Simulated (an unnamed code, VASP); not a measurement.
# ZrSiS in two plane-wave programs

One calculation is typed for both programs; each brings its own data sets and cutoff. How far apart do they land?

Method: plane waves, with VASP 6.6.1 beside it; single point at PBEsol and zone-centre phonons at PBE, in the unnamed code.

## (1) The starting structure

The structure is tetragonal, space group P4/nmm (No. 129). The conventional cell has a = 3.544 Å, b = 3.544 Å, c = 8.055 Å, α = 90.00°, β = 90.00°, γ = 90.00°. Zr has 5 S at 2.65 to 2.82 Å and 4 Si at 2.82 Å nearest. S has 5 Zr at 2.65 to 2.82 Å nearest. Nearest to Si lie 4 Si at 2.51 Å and 4 Zr at 2.82 Å. Farther neighbours and most contacts between anions are not listed.

Structure file:

```cif
data_structure
_symmetry_space_group_name_H-M 'P 1'
_symmetry_Int_Tables_number 1
_cell_length_a 3.5440
_cell_length_b 3.5440
_cell_length_c 8.0550
_cell_angle_alpha 90.000
_cell_angle_beta 90.000
_cell_angle_gamma 90.000
_cell_volume 101.17
loop_
_atom_site_label
_atom_site_type_symbol
_atom_site_fract_x
_atom_site_fract_y
_atom_site_fract_z
_atom_site_occupancy
Zr1 Zr 0.50000 0.00000 0.72750 1
Zr2 Zr 0.00000 0.50000 0.27250 1
S3 S 0.50000 0.00000 0.37800 1
S4 S 0.00000 0.50000 0.62200 1
Si5 Si 0.50000 0.50000 0.00000 1
Si6 Si 0.00000 0.00000 0.00000 1
```

## (2) VASP: single point, PBEsol

A single point gives forces, pressure and levels at one fixed geometry, so differences don't come from the geometry; what else differs is listed under the comparison.

Lines of VASP's logs that name or quote its potential files are left out.

INCAR reads:

```
SYSTEM = ZrSiS
PREC = Accurate
ENCUT = 400
EDIFF = 1E-05
NELM = 100
ISMEAR = 0
SIGMA = 0.05
LREAL = .FALSE.
ALGO = Normal
GGA = PS
NBANDS = 28
LASPH = .TRUE.
LORBIT = 11
LWAVE = .FALSE.
LCHARG = .FALSE.
KPAR = 8
```

POSCAR reads:

```
ZrSiS
1.0
    3.5440000000      0.0000000000      0.0000000000
    0.0000000000      3.5440000000      0.0000000000
    0.0000000000      0.0000000000      8.0550000000
Zr S Si
2 2 2
Direct
    0.5000000000      0.0000000000      0.7275000000
    0.0000000000      0.5000000000      0.2725000000
    0.5000000000      0.0000000000      0.3780000000
    0.0000000000      0.5000000000      0.6220000000
    0.5000000000      0.5000000000      0.0000000000
    0.0000000000      0.0000000000      0.0000000000
```

KPOINTS reads:

```
Automatic mesh
0
Gamma
6 6 4
0 0 0
```

The projector-augmented-wave data sets are Zr_sv, S and Si (PBE family, release 64).

Run with:

```sh
$ mpirun -np 8 vasp_std
```

Numbers of over 12 decimals in the logs are rounded to 6 here.

Output:

```text
[banner, memory and clock lines left out]
running    8 mpi-ranks, on    1 nodes
 distrk:  each k-point on    1 cores,    8 groups
 distr:  one band on    1 cores,    1 groups

 POSCAR found type information on POSCAR ZrS Si
 POSCAR found :  3 types and       6 ions
|                                                                             |
|           W    W    AA    RRRRR   N    N  II  N    N   GGGG   !!!           |
|           W    W   A  A   R    R  NN   N  II  NN   N  G    G  !!!           |
|           W    W  A    A  R    R  N N  N  II  N N  N  G       !!!           |
|           W WW W  AAAAAA  RRRRR   N  N N  II  N  N N  G  GGG   !            |
|           WW  WW  A    A  R   R   N   NN  II  N   NN  G    G                |
|           W    W  A    A  R    R  N    N  II  N    N   GGGG   !!!           |
|                                                                             |
|     For optimal performance we recommend to set                             |
|       NCORE = 2 up to number-of-cores-per-socket                            |
|     NCORE specifies how many cores store one orbital (NPAR=cpu/NCORE).      |
|     This setting can greatly improve the performance of VASP for DFT.       |
|     The default, NCORE=1 might be grossly inefficient on modern             |
|     multi-core architectures or massively parallel machines. Do your        |
|     Unfortunately you need to use the default for GW and RPA                |
|     calculations (for HF NCORE is supported but not extensively tested      |
|     yet).                                                                   |
|                                                                             |

|                                                                             |
|               ----> ADVICE to this user running VASP <----                  |
|                                                                             |
|     You enforced a specific xc type in the INCAR file but a different       |
|     [... a line on the potential file left out ...]
|     I HOPE YOU KNOW WHAT YOU ARE DOING!                                     |
|                                                                             |

 LDA part: xc-table for (Slater+PW92), standard interpolation
 POSCAR, INCAR and KPOINTS ok, starting setup
 FFT: planning ... GRIDC
 FFT: planning ... GRID_SOFT
 FFT: planning ... GRID
 WAVECAR not read
 entering main loop
       N       E                     dE             d eps       ncg     rms          rms(c)
DAV:   1     0.278718467851E+03    0.27872E+03   -0.19189E+04  1688   0.121E+03
DAV:   2    -0.254036574998E+02   -0.30412E+03   -0.29695E+03  2088   0.332E+02
DAV:   3    -0.480523822810E+02   -0.22649E+02   -0.22486E+02  2780   0.728E+01
DAV:   4    -0.493188996043E+02   -0.12665E+01   -0.12649E+01  2412   0.161E+01
DAV:   5    -0.493664095513E+02   -0.47510E-01   -0.47502E-01  2468   0.264E+00    0.232E+01
DAV:   6    -0.464490382410E+02    0.29174E+01   -0.12629E+01  2000   0.158E+01    0.102E+01
DAV:   7    -0.464539613011E+02   -0.49231E-02   -0.10341E+00  2592   0.433E+00    0.444E+00
DAV:   8    -0.464374170876E+02    0.16544E-01   -0.79957E-02  2132   0.150E+00    0.418E-01
DAV:   9    -0.464364385393E+02    0.97855E-03   -0.10392E-02  2472   0.448E-01    0.230E-01
DAV:  10    -0.464364924561E+02   -0.53917E-04   -0.13308E-03  2156   0.251E-01    0.578E-02
DAV:  11    -0.464364998463E+02   -0.73902E-05   -0.92258E-05  2256   0.630E-02
   1 F= -.46436500E+02 E0= -.46436276E+02  d E =-.446716E-03
```

Parts of OUTCAR (step 2):

```text
ion  position               nearest neighbor table
   1  0.500  0.000  0.727-   4 2.65   4 2.65   4 2.65   4 2.65   3 2.82   5 2.82   6 2.82   6 2.82
                             5 2.82
   2  0.000  0.500  0.273-   3 2.65   3 2.65   3 2.65   3 2.65   4 2.82   6 2.82   6 2.82   5 2.82
                             5 2.82
   3  0.500  0.000  0.378-   2 2.65   2 2.65   2 2.65   2 2.65   1 2.82
   4  0.000  0.500  0.622-   1 2.65   1 2.65   1 2.65   1 2.65   2 2.82
   5  0.500  0.500  0.000-   6 2.51   6 2.51   6 2.51   6 2.51   2 2.82   2 2.82   1 2.82   1 2.82

  LATTYP: Found a simple tetragonal cell.
 ALAT       =     3.5440000000
 C/A-ratio  =     2.2728555305

 Subroutine GETGRP returns: Found 16 space group operations
 (whereof  8 operations were pure point group operations)

The static configuration has the point symmetry D_2d.
 The point group associated with its full space group is D_4h.

 Found     30 irreducible k-points:

   k-points           NKPTS =     30   k-points in BZ     NKDIM =     30   number of bands    NBANDS=     28

   dimension x,y,z NGX =    24 NGY =   24 NGZ =   54
   dimension x,y,z NGXF=    48 NGYF=   48 NGZF=  108

   ENCUT  =  400.0 eV  29.40 Ry    5.42 a.u.   5.78  5.78 13.14*2*pi/ulx,y,z

   NELECT =      44.0000    total number of electrons

 k-points in reciprocal lattice and weights: Automatic mesh
   0.00000000  0.00000000  0.00000000       0.007
   0.16666667  0.00000000  0.00000000       0.028
   0.33333333  0.00000000  0.00000000       0.028
   0.50000000  0.00000000  0.00000000       0.014
   0.16666667  0.16666667  0.00000000       0.028
   0.33333333  0.16666667  0.00000000       0.056
   0.50000000  0.16666667  0.00000000       0.028
   0.33333333  0.33333333  0.00000000       0.028
   0.50000000  0.33333333  0.00000000       0.028
[...]
0.50000000  0.33333333  0.50000000       0.028
   0.50000000  0.50000000  0.50000000       0.007

 average (electrostatic) potential at core
       1 -74.2693       2 -74.2693       3 -82.5572       4 -82.5572       5 -79.2909
       6 -79.2909

 E-fermi :   9.8146

 k-point     1 :       0.0000    0.0000    0.0000
  band No.  band energies     occupation
    ...
     18       7.2943      2.00000
     19       7.5113      2.00000
     20       7.6355      2.00000
     21       7.6355      2.00000
     22       8.5873      2.00000
     23      10.0649      0.00000
     24      10.5202      0.00000
     25      11.0112      0.00000
     26      11.0332      0.00000
     27      11.0332      0.00000
    ...

 k-point     2 :       0.1667    0.0000    0.0000
  band No.  band energies     occupation
    ...
     18       7.0389      2.00000
     19       7.4299      2.00000
     20       8.0700      2.00000
     21       8.3001      2.00000
     22       8.7027      2.00000
     23      10.4095      0.00000
     24      10.5053      0.00000
     25      10.5492      0.00000
     26      11.3717      0.00000
     27      11.8510      0.00000
    ...

 k-point     3 :       0.3333    0.0000    0.0000
  band No.  band energies     occupation
    ...
     18       6.2804      2.00000
     19       8.0600      2.00000
     20       8.2467      2.00000
     21       8.3271      2.00000
     22       9.4051      2.00000
     23      10.2980      0.00000
     24      10.6824      0.00000
     25      11.2137      0.00000
     26      11.8143      0.00000
     27      11.9172      0.00000
    ...

  Total       -1.3805791     -1.3805791     -1.7011670      0.0000000     -0.0000000      0.0000000
  in kB      -21.8634605    -21.8634605    -26.9404323      0.0000000     -0.0000000      0.0000000
  external PRESSURE =     -23.5557844 kB  Pullay stress =       0.0000000 kB

  energy-cutoff  :      400.00
  volume of cell :      101.17
      direct lattice vectors                 reciprocal lattice vectors
     3.544000000  0.000000000  0.000000000     0.282167043  0.000000000  0.000000000
     0.000000000  3.544000000  0.000000000     0.000000000  0.282167043  0.000000000
     0.000000000  0.000000000  8.055000000     0.000000000  0.000000000  0.124146493

 POSITION                                       TOTAL-FORCE (eV/Angst)
 -----------------------------------------------------------------------------------
      1.77200      0.00000      5.86001         0.000000      0.000000      0.231914
      0.00000      1.77200      2.19499         0.000000     -0.000000     -0.231914
      1.77200      0.00000      3.04479         0.000000      0.000000      0.081318
      0.00000      1.77200      5.01021         0.000000     -0.000000     -0.081318
      1.77200      1.77200      0.00000        -0.000000      0.000000      0.000000
      0.00000      0.00000      0.00000         0.000000      0.000000      0.000000
 -----------------------------------------------------------------------------------
    total drift:                                0.000000      0.000000     -0.000000

  FREE ENERGIE OF THE ION-ELECTRON SYSTEM (eV)
  ---------------------------------------------------
  free  energy   TOTEN  =       -46.4364998463 eV

  energy  without entropy=      -46.4360531307  energy(sigma->0) =      -46.43627649

 total charge
# of ion       s       p       d       tot
------------------------------------------
    1        2.150   5.989   1.646   9.784
    2        2.150   5.989   1.646   9.784
    3        1.320   2.416   0.000   3.735
    4        1.320   2.416   0.000   3.735
    5        0.751   0.916   0.000   1.668
    6        0.751   0.916   0.000   1.668
--------------------------------------------------
tot          8.441  18.642   3.291  30.375

[... 3 further parts left out ...]
```

The run ends at a pressure of -2.36 GPa, with forces up to 0.23 eV/Å.

## (3) the unnamed code: single point, PBEsol

The unnamed code runs on its default PAW (the set named soft_2) files.

The same cell, functional, mesh and smearing now go to the unnamed code, which takes its cutoff from its data sets.

input.yaml reads:

```yaml
crystal:
  lattice:
    - [3.544, 0.0, 0.0]
    - [0.0, 3.544, 0.0]
    - [0.0, 0.0, 8.055]
  atoms:
    - { symbol: Zr, position: [0.5, 0.0, 0.7275] }
    - { symbol: Zr, position: [0.0, 0.5, 0.2725] }
    - { symbol: S, position: [0.5, 0.0, 0.378] }
    - { symbol: S, position: [0.0, 0.5, 0.622] }
    - { symbol: Si, position: [0.5, 0.5, 0.0] }
    - { symbol: Si, position: [0.0, 0.0, 0.0] }
hamiltonian:
  xc: pbesol
  pseudopotentials: { kind: paw }
kpoints:
  mp_grid: { grid: [6, 6, 4] }
scf:
  occupations: { method: gaussian, width: 0.05 }
  n_extra_bands: 5
output:
  forces: true
  stress: true
  eigenvalues: true
  write_density: true
  write_potential: true
  elf: true
  volumetric_format: npy
```

Run with:

```sh
$ dft run input.yaml --threads 4 --pin off --max-ram 9216MiB --backend cpu --events-out ev --progress --plain --runs-dir out
```

Output:

```text
scf.n_extra_bands = 5 over 22 filled bands (N_el = 44.0): the run solves 27 bands
Engine: dft, aarch64-unknown-linux-gnu
Pseudopotentials: kind: paw
Pseudopotential: Zr, paw, valence charge 12, recommended cutoff 420 eV (normal), Zr.paw
Pseudopotential: S, paw, valence charge 6, recommended cutoff 420 eV (normal), S.paw
Pseudopotential: Si, paw, valence charge 4, recommended cutoff 420 eV (normal), Si.paw
Functional definition: PBEsol
  exchange = pbesol_x
  correlation = pbesol_c
Crystal: 6 atoms, lattice volume = 101.170 Å³
Basis set: ecut = 420 eV, 1959 PW (Γ), exchange–correlation on 48×48×108 points (8 copies of the dense FFT grid, shifted against one another)
Bands: 27, of which v1, the nominal top of the filled ones, is band 22 counted from 1 (21 counted from 0)
Symmetry: 16 space group operations
Space group: P4/nmm (ITA 129), of the structure as read, at distance tolerance 4.7e-5 Å
k-points: 30 of 144
Non-local potential: Zr, projectors of the file, l = 0: 3, l = 1: 2, l = 2: 2, l = 3: 2
Non-local potential: S, projectors of the file, l = 0: 2, l = 1: 2, l = 2: 2
Non-local potential: Si, projectors of the file, l = 0: 2, l = 1: 2, l = 2: 2
PAW form: soft (Blöchl's): semilocal exchange-correlation on the pseudo side does not see the compensation charge
PAW frozen core: Zr, regenerated for the run's functional, and the local potential with it (the file was generated under x = pbe(κ = 0.804, μ = 0.219515), c = pbe(β = 0.066725))
PAW frozen core: S, regenerated for the run's functional, and the local potential with it (the file was generated under x = pbe(κ = 0.804, μ = 0.219515), c = pbe(β = 0.066725))
PAW frozen core: Si, regenerated for the run's functional, and the local potential with it (the file was generated under x = pbe(κ = 0.804, μ = 0.219515), c = pbe(β = 0.066725))
PAW one-centre angular grid: Zr, 590 points (default); XC on 64 Gauss nodes
PAW one-centre angular grid: S, 110 points (default); XC on 64 Gauss nodes
PAW one-centre angular grid: Si, 110 points (default); XC on 64 Gauss nodes
Initial density: superposition of atomic densities (neutral atoms: chi_scale 0, normalization atom), corrected by the library's trained network
Initial wavefunctions: pseudopotential atomic-orbital guess
Functional: x = pbesol(κ = 0.804, μ = 0.123457), c = pbesol(β = 0.046)
SCF iter   1: F=—  HF=-11278.098521 eV  |F-HF|=—  |Δ(HF+E_count)|=         —  Δρ=5.64e-3  dr2=4.75e-2  ethr=1.77e-3  ⟨swp⟩=5.9  Hψ=3832  notcnv=0
preconditioner: auto → Resta (q_TF=auto, 2.375 Å⁻¹)  ε∞=7.9  [insulator: Δε(μ)=0.132 eV  Ē_g=7.446 eV  σ=0.050 eV  W_gap=0.94  n_scr=26 (ndim 8)  ℏωp=19.5 eV  f_vac=0.000  D(μ)=0.23/eV (n_scr^D=0)  ε∞_Penn≈7.9]
SCF iter   2: F=—  HF=-11278.091277 eV  |F-HF|=—  |Δ(HF+E_count)|=   7.24e-3  Δρ=2.53e-3  dr2=4.43e-3  ethr=1.08e-4  ⟨swp⟩=2.5  Hψ=1407  notcnv=0  defer=9
SCF iter   3: F=—  HF=-11278.091605 eV  |F-HF|=—  |Δ(HF+E_count)|=   3.28e-4  Δρ=9.09e-4  dr2=5.71e-4  ethr=1.01e-5  ⟨swp⟩=2.8  Hψ=1264  notcnv=0  defer=10
SCF iter   4: F=—  HF=-11278.091679 eV  |F-HF|=—  |Δ(HF+E_count)|=   7.44e-5  Δρ=1.07e-4  dr2=8.54e-6  ethr=1.30e-6  ⟨swp⟩=3.0  Hψ=1459  notcnv=0  defer=10
SCF iter   5: F=—  HF=-11278.091839 eV  |F-HF|=—  |Δ(HF+E_count)|=   1.60e-4  Δρ=3.09e-5  dr2=7.75e-7  ethr=1.94e-8  ⟨swp⟩=2.1  Hψ=1142  notcnv=0  defer=10
SCF iter   6: F=-11278.091840 eV  HF=-11278.091840 eV  |F-HF|=4.06e-9  |Δ(HF+E_count)|=   1.98e-7  Δρ=5.41e-6  dr2=2.66e-8  ethr=2.27e-10  ⟨swp⟩=11.8  Hψ=5851  notcnv=0
SCF 1 converged in 6 iterations: F = -11278.091840 eV  dr2 = 2.66e-8
  greatest PAW one-centre occupation: 0.996 electrons in one spin orbital (limit 2), on the Zr atom at site 1 (counted from 0), in its partial waves of l = 0
SCF converged after 6 iterations
Free energy (F): -11278.091840 eV
Harris-Foulkes:  -11278.091840 eV  (|F-HF|=4.06e-9)
Internal energy: -11278.091397 eV  (E = F + TS)
E sigma→0 (E₀):  -11278.091618 eV
Entropy (-TS):   -0.000442 eV (-0.074 meV/atom)
Fermi energy:    12.741796 eV
--- Per-component energies (eV) ---
  E_band       = -128.913132
  E_kinetic    = 968.450189
  E_local      = -1612.001107  (includes V_loc(G=0)·N_el)
  E_nonlocal   = 269.107521
  E_hartree    = 540.014922
  E_xc         = -628.789965
  E_vxc        = -657.463893  (∫ρ·V_xc dr)
  E_paw        = -7965.709627  (= ΣΔE_a)
  E_vpaw       = -177.038310  (= ΣTr[D̂ρ^β])
  E_aug_tail   = 0.000061  (compensation charges beyond the density's cutoff)
  E_ewald      = -2849.681852
  E_core_change = 0.518461  (= ΣΔE_core)
  E_smearing   = -0.000442  (= −TS)
  E_closure    = -0.000000  (closes the sum)
  Σ components = -11278.091840   (vs F -11278.091840, Δ=0.00e0)
--- Forces (eV/Å), atoms counted from 1 ---
  atom   1  Zr     0.00000000     0.00000000     0.22992398
  atom   2  Zr     0.00000000     0.00000000    -0.22992398
  atom   3  S      0.00000000     0.00000000     0.07902148
  atom   4  S      0.00000000     0.00000000    -0.07902148
  atom   5  Si     0.00000000     0.00000000    -0.00000000
  atom   6  Si     0.00000000     0.00000000    -0.00000000
  max |Σ_I F_I| component: 2.95e-17 eV/Å
--- Stress (GPa, compression-positive) ---
       -2.259474       0.000000       0.000000
        0.000000      -2.259474       0.000000
        0.000000       0.000000      -2.774494
  P = ⅓ Tr σ = -2.4311 GPa (-24.311 kbar)
--- Band table (eV; the first three rows and the last of 30) ---
  k-point 0: bands = [... 18 lower, 10.4400, 10.5657, 10.5657, 11.5203, 12.9932, 13.4372, 13.9311, 13.9621, ... 1 higher]
  k-point 1: bands = [... 18 lower, 10.3055, 10.5980, 10.5980, 10.8687, 13.2767, 13.6522, 13.9566, 14.0623, ... 1 higher]
  k-point 2: bands = [... 18 lower, 10.0968, 10.1473, 10.6222, 10.6222, 13.8911, 13.9890, 13.9940, 14.1046, ... 1 higher]
  k-point 29: bands = [... 18 lower, 9.0340, 9.0340, 10.5191, 10.5191, 13.9296, 13.9296, 15.6268, 15.6268, ... 1 higher]
```

The job ended after 1.9 s (4 threads of Arm Neoverse V1, shared host; peak memory 0.44 GiB).

The run ends at a pressure of -2.43 GPa, with forces up to 0.23 eV/Å.

## (4) Comparison

Known differences besides the potentials themselves: the cutoff is 420 eV in the unnamed code and 400 eV in VASP; the unnamed code makes its cores anew for this functional, VASP keeps those of its PBE data sets. Total energies have different zeros and are not compared.

Both answers:

```csv
quantity,unnamed code,VASP,difference
pressure (GPa),-2.43,-2.36,-0.08
```

Forces (eV/Å; atoms numbered as in POSCAR):

```csv
atom,"unnamed code x, y, z","VASP x, y, z"
Zr1,"0.000, 0.000, 0.230","0.000, 0.000, 0.232"
Zr2,"0.000, 0.000, -0.230","0.000, 0.000, -0.232"
S3,"0.000, 0.000, 0.079","0.000, 0.000, 0.081"
S4,"0.000, 0.000, -0.079","0.000, 0.000, -0.081"
Si5,"0.000, 0.000, 0.000","0.000, 0.000, 0.000"
Si6,"0.000, 0.000, 0.000","0.000, 0.000, 0.000"
```

The forces differ by 1.0 meV/Å r.m.s., which is 1.2 % of the r.m.s. force of 0.08 eV/Å (both taken over all components). The unnamed code's pressure holds a Pulay correction of 0.03 GPa; VASP's holds none.

## (5) Other set-ups

Further runs change the set-up of one program: the unnamed code's method, potentials or start, or VASP's data sets, cutoff or form of LDA. The table gives the unnamed code less VASP for each quantity, since a change that brings one quantity closer may part another.

```csv
run,r.m.s. force difference (meV/Å),pressure (GPa)
as above,1.0,-0.076
The unnamed code's all-electron LAPW method,0.64,-0.058
```

The further unnamed-code run took 14 s on 4 threads of Arm Neoverse V1, shared host.

[end of part 1 of 2]

[Lines on the potential files, build, host, timing and source positions are cut from VASP's logs without a mark.]

[Logs are printed without paths, hosts, clocks, repeated set-up lines and the standing remarks that a program may print on its own settings, such as how far it seeks lower states.]

[Hosts, paths, dates, database ids (printed as entryN), source tags and the programs' standing remarks are cut or masked in the printed files.]
